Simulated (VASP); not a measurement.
# SrZn2Ge2: how cutoff and mesh change the relaxed cell, part 2 of 2

How far does the relaxed cell of SrZn2Ge2 depend on cutoff and k mesh? The starting structure is a cell with measured lattice constants from the literature and the atomic positions of a computed structure of the Materials Project. The first relaxation on each setting starts from this cell expanded by 3 % in volume.

VASP 6.6.1.

Results so far: reference 19.82 Å³ an atom; a cutoff of 310 eV 19.77 Å³ an atom.

### 4. Relaxation with a 5×5×5 mesh

Level of this step: PBEsol; plane waves and PAW (Sr_sv, Ge_d, Zn) (VASP).

Against step 2 the input has a 5×5×5 mesh. This run starts from the cell of an earlier relaxation, which isn't shown; the restart sets up the plane waves anew.

File INCAR:

```
SYSTEM = SrZn2Ge2
PREC = Accurate
ENCUT = 450
EDIFF = 1E-06
NELM = 100
ISMEAR = 1
SIGMA = 0.15
LREAL = .FALSE.
ALGO = Normal
GGA = PS
NBANDS = 38
LORBIT = 11
LWAVE = .FALSE.
LCHARG = .FALSE.
KPAR = 8
IBRION = 2
NSW = 50
ISIF = 3
EDIFFG = -0.006
```

File POSCAR:

```
SrZn2Ge2
1.0
   -2.1817364281      2.1817364281      5.2051589634
    2.1817364281     -2.1817364281      5.2051589634
    2.1817364281      2.1817364281     -5.2051589634
Sr Ge Zn
1 2 2
Direct
    0.0000000000      0.0000000000      0.0000000000
    0.3798062231      0.3798062231      0.0000000000
    0.6201937769      0.6201937769      0.0000000000
    0.7500000000      0.2500000000      0.5000000000
    0.2500000000      0.7500000000      0.5000000000
```

File KPOINTS:

```
Automatic mesh
0
Gamma
5 5 5
0 0 0
```

Potentials, in the order of the species: Sr_sv, Ge_d and Zn (PBE family, release 64).

Command:

```console
$ mpirun -np 8 vasp_std
```

Log:

```text
[... set-up lines as in an earlier step ...]
 entering main loop
       N       E                     dE             d eps       ncg     rms          rms(c)
DAV:   1     0.558945253047E+03    0.55895E+03   -0.27628E+04  1536   0.335E+03
DAV:   2     0.734452843050E+02   -0.48550E+03   -0.46834E+03  1368   0.768E+02
DAV:   3    -0.128881041095E+02   -0.86333E+02   -0.85051E+02  1476   0.204E+02
DAV:   4    -0.175974486045E+02   -0.47093E+01   -0.46844E+01  1842   0.517E+01
[...]
DAV:  11    -0.168661670156E+02   -0.79804E-05   -0.19399E-04  1584   0.111E-01    0.180E-02
DAV:  12    -0.168661690730E+02   -0.20574E-05   -0.18238E-05  1524   0.336E-02    0.890E-03
DAV:  13    -0.168661696768E+02   -0.60387E-06   -0.29134E-06  1504   0.156E-02
   1 F= -.16866170E+02 E0= -.16866218E+02  d E =-.168662E+02
[...]
2 F= -.16866190E+02 E0= -.16866235E+02  d E =-.200997E-04
[...]
3 F= -.16866180E+02 E0= -.16866226E+02  d E =-.102092E-04
[...]
4 F= -.16866186E+02 E0= -.16866232E+02  d E =-.168131E-04
[...]
reached required accuracy - stopping structural energy minimisation
```

Wall time 32 s (8 MPI ranks of Intel Xeon 6975P-C (Granite Rapids), shared host); peak memory 2.6 GiB.

Parts of OUTCAR (step 4):

```text
  Total        0.0144348      0.0144348     -0.0042664      0.0000000      0.0000000      0.0000000
  in kB        0.2334759      0.2334759     -0.0690068      0.0000000      0.0000000      0.0000000
  external PRESSURE =       0.1326483 kB  Pullay stress =       0.0000000 kB

 POSITION                                       TOTAL-FORCE (eV/Angst)
 -----------------------------------------------------------------------------------
      0.00000      0.00000      0.00000         0.000000      0.000000     -0.000000
      2.18149      2.18149     -1.25077         0.000000      0.000000      0.001491
      0.00000      0.00000      6.45449        -0.000000     -0.000000     -0.001491
      0.00000      2.18149      2.60186         0.000000      0.000000     -0.000000
      2.18149      0.00000      2.60186         0.000000      0.000000      0.000000
 -----------------------------------------------------------------------------------
    total drift:                               -0.000000     -0.000000      0.000000

  FREE ENERGIE OF THE ION-ELECTRON SYSTEM (eV)
  ---------------------------------------------------
  free  energy   TOTEN  =       -16.8661864900 eV

  energy  without entropy=      -16.8663229968  energy(sigma->0) =      -16.86623199

[... 1 part as in an earlier step ...]

[... 3 further parts left out ...]
[key lines of the parts left out:]
E-fermi :   4.8291
```

With a 5×5×5 mesh the cell ends at 19.811 Å³ an atom, -0.02 % from the reference, a by +0.2 % and c by -0.4 %.

### 5. Relaxation with a cutoff of 600 eV

Against step 2 the input has ENCUT = 600. This run starts from the cell of an earlier relaxation, which isn't shown; the restart sets up the plane waves anew.

Edit INCAR of step 4 so:

```diff
@@ -2,3 +2,3 @@
 PREC = Accurate
-ENCUT = 450
+ENCUT = 600
 EDIFF = 1E-06
```

File POSCAR:

```
SrZn2Ge2
1.0
   -2.1786251989      2.1786251989      5.2317873813
    2.1786251989     -2.1786251989      5.2317873813
    2.1786251989      2.1786251989     -5.2317873813
Sr Ge Zn
1 2 2
Direct
    0.0000000000      0.0000000000      0.0000000000
    0.3794147658      0.3794147658      0.0000000000
    0.6205852342      0.6205852342      0.0000000000
    0.7500000000      0.2500000000      0.5000000000
    0.2500000000      0.7500000000      0.5000000000
```

File KPOINTS:

```
Automatic mesh
0
Gamma
10 10 10
0 0 0
```

Command:

```console
$ mpirun -np 8 vasp_std
```

Log:

```text
[... set-up lines as in an earlier step ...]
 entering main loop
       N       E                     dE             d eps       ncg     rms          rms(c)
DAV:   1     0.618329019594E+03    0.61833E+03   -0.32532E+04  9048   0.393E+03
DAV:   2     0.864634156553E+02   -0.53187E+03   -0.51270E+03  7752   0.891E+02
DAV:   3    -0.117478609167E+02   -0.98211E+02   -0.96551E+02  8322   0.229E+02
DAV:   4    -0.175298882211E+02   -0.57820E+01   -0.57285E+01 10280   0.586E+01
[...]
DAV:  11    -0.168415599533E+02   -0.10589E-04   -0.19535E-04  9832   0.114E-01    0.179E-02
DAV:  12    -0.168415621932E+02   -0.22399E-05   -0.18771E-05  8912   0.348E-02    0.861E-03
DAV:  13    -0.168415627828E+02   -0.58955E-06   -0.31494E-06  8434   0.171E-02
   1 F= -.16841563E+02 E0= -.16841376E+02  d E =-.168416E+02
[...]
2 F= -.16841573E+02 E0= -.16841392E+02  d E =-.102222E-04
[...]
3 F= -.16841568E+02 E0= -.16841383E+02  d E =-.510905E-05
[...]
4 F= -.16841572E+02 E0= -.16841389E+02  d E =-.921710E-05
[...]
5 F= -.16841571E+02 E0= -.16841388E+02  d E =-.842008E-05
[...]
reached required accuracy - stopping structural energy minimisation
```

Run time: 3.3 min. Hardware: 8 MPI ranks; peak memory 5.5 GiB.

From OUTCAR (step 5):

```text
  Total        0.0140209      0.0140209     -0.0108664      0.0000000      0.0000000      0.0000000
  in kB        0.2260524      0.2260524     -0.1751945      0.0000000      0.0000000      0.0000000
  external PRESSURE =       0.0923035 kB  Pullay stress =       0.0000000 kB

 POSITION                                       TOTAL-FORCE (eV/Angst)
 -----------------------------------------------------------------------------------
      0.00000      0.00000      0.00000        -0.000000     -0.000000      0.000000
      0.00000      0.00000      3.97003        -0.000000     -0.000000     -0.005171
      0.00000      0.00000      6.49385         0.000000      0.000000      0.005171
      0.00000      2.17910      2.61597        -0.000000     -0.000000     -0.000000
      2.17910      0.00000      2.61597        -0.000000     -0.000000      0.000000
 -----------------------------------------------------------------------------------
    total drift:                               -0.000000     -0.000000     -0.000000

  FREE ENERGIE OF THE ION-ELECTRON SYSTEM (eV)
  ---------------------------------------------------
  free  energy   TOTEN  =       -16.8415712029 eV

  energy  without entropy=      -16.8410216471  energy(sigma->0) =      -16.84138802

[... 2 parts as in an earlier step ...]

[... 2 further parts left out ...]
[key lines of the parts left out:]
E-fermi :   4.6991
```

With a cutoff of 600 eV the cell ends at 19.875 Å³ an atom, +0.30 % from the reference.

### 6. Relaxation with a 14×14×14 mesh

Against step 2 the input has a 14×14×14 mesh. This run starts from the cell of an earlier relaxation, which isn't shown; the restart sets up the plane waves anew.

Edit INCAR of step 5 so:

```diff
@@ -2,3 +2,3 @@
 PREC = Accurate
-ENCUT = 600
+ENCUT = 450
 EDIFF = 1E-06
```

File POSCAR:

```
SrZn2Ge2
1.0
   -2.1757550230      2.1757550230      5.2324152811
    2.1757550230     -2.1757550230      5.2324152811
    2.1757550230      2.1757550230     -5.2324152811
Sr Ge Zn
1 2 2
Direct
    0.0000000000      0.0000000000      0.0000000000
    0.3795656363      0.3795656363      0.0000000000
    0.6204343637      0.6204343637      0.0000000000
    0.7500000000      0.2500000000      0.5000000000
    0.2500000000      0.7500000000      0.5000000000
```

File KPOINTS:

```
Automatic mesh
0
Gamma
14 14 14
0 0 0
```

Command:

```console
$ mpirun -np 8 vasp_std
```

Log:

```text
[... set-up lines as in an earlier step ...]
 entering main loop
       N       E                     dE             d eps       ncg     rms          rms(c)
DAV:   1     0.555908376338E+03    0.55591E+03   -0.27528E+04 21366   0.331E+03
DAV:   2     0.729075299230E+02   -0.48300E+03   -0.46591E+03 18544   0.779E+02
DAV:   3    -0.129929471379E+02   -0.85900E+02   -0.84713E+02 20120   0.204E+02
DAV:   4    -0.175792232297E+02   -0.45863E+01   -0.45553E+01 24096   0.513E+01
[...]
DAV:  11    -0.168447273250E+02   -0.99629E-05   -0.20541E-04 23690   0.115E-01    0.184E-02
DAV:  12    -0.168447296315E+02   -0.23065E-05   -0.18466E-05 21668   0.346E-02    0.862E-03
DAV:  13    -0.168447302095E+02   -0.57804E-06   -0.31684E-06 20186   0.171E-02
   1 F= -.16844730E+02 E0= -.16844808E+02  d E =-.168447E+02
[...]
2 F= -.16844753E+02 E0= -.16844827E+02  d E =-.230963E-04
[...]
3 F= -.16844742E+02 E0= -.16844818E+02  d E =-.117851E-04
[...]
4 F= -.16844749E+02 E0= -.16844824E+02  d E =-.192397E-04
[...]
reached required accuracy - stopping structural energy minimisation
```

Elapsed: 4.5 min, on 8 MPI ranks; peak memory 6.6 GiB.

Parts of OUTCAR (step 6):

```text
  Total        0.0213674      0.0213674     -0.0068190      0.0000000     -0.0000000      0.0000000
  in kB        0.3457074      0.3457074     -0.1103254      0.0000000     -0.0000000      0.0000000
  external PRESSURE =       0.1936965 kB  Pullay stress =       0.0000000 kB

 POSITION                                       TOTAL-FORCE (eV/Angst)
 -----------------------------------------------------------------------------------
      0.00000      0.00000     10.46142        -0.000000     -0.000000     -0.000000
      2.17554      2.17554     -1.26001        -0.000000     -0.000000     -0.001810
      0.00000      0.00000      6.49072         0.000000      0.000000      0.001810
      0.00000      2.17554      2.61535        -0.000000     -0.000000      0.000000
      2.17554      0.00000      2.61535        -0.000000     -0.000000      0.000000
 -----------------------------------------------------------------------------------
    total drift:                               -0.000000      0.000000      0.000000

  FREE ENERGIE OF THE ION-ELECTRON SYSTEM (eV)
  ---------------------------------------------------
  free  energy   TOTEN  =       -16.8447494492 eV

  energy  without entropy=      -16.8449733589  energy(sigma->0) =      -16.84482409

[... 1 part as in an earlier step ...]

[... 3 further parts left out ...]
[key lines of the parts left out:]
E-fermi :   4.7013
```

With a 14×14×14 mesh the cell ends at 19.805 Å³ an atom, -0.05 % from the reference.

### 7. Comparison

| run | volume (Å³/atom) | change (%) | pressure left (GPa) | core minutes |
| --- | --- | --- | --- | --- |
| reference | 19.815 | - | -0.02 | 63.1 |
| a cutoff of 310 eV | 19.765 | -0.25 | -0.02 | 36.5 |
| a 5×5×5 mesh | 19.811 | -0.02 | 0.01 | 24.1 |
| a cutoff of 600 eV | 19.875 | 0.3 | 0.01 | 89.2 |
| a 14×14×14 mesh | 19.805 | -0.05 | 0.02 | 114.0 |

Core minutes are wall time times ranks, summed over the relaxations behind a row (those for a bulk modulus apart), on shared hosts.

### 8. What came out

```yaml
volume_of_the_reference: 19.82 Å³/atom
volume_against_the_reference_a_cutoff_of_310_ev: -0.25 %
volume_against_the_reference_a_5x5x5_mesh: -0.02 %
volume_against_the_reference_a_cutoff_of_600_ev: +0.30 %
volume_against_the_reference_a_14x14x14_mesh: -0.05 %
```

What this shows: The volume moves most with a cutoff of 600 eV: +0.30 % against the reference (450 eV, 10×10×10 mesh). On finer settings it changes by +0.30 % with a cutoff of 600 eV and -0.05 % with a 14×14×14 mesh. The axes move most with a 5×5×5 mesh: a by +0.2 % and c by -0.4 %, which partly cancels in the volume. The relaxations stop with up to 0.02 GPa left, which at a bulk modulus of 50 GPa, to name a scale, is 0.05 % of the volume, and more along a soft axis. That understates it: a restart alone still moved the volume by up to 0.4 %. A cell that shrinks at the lower cutoff is the usual mark of Pulay stress, the error that a plane-wave basis makes when it is kept while the volume changes. Further runs on this material are not shown.

[Lines on the potential files, build, host, timing and source positions are cut from VASP's logs without a mark.]

[Logs are printed without paths, hosts, clocks, repeated set-up lines and the standing remarks that a program may print on its own settings, such as how far it seeks lower states.]

[Hosts, paths, dates, database ids (printed as entryN), source tags and the programs' standing remarks are cut or masked in the printed files.]
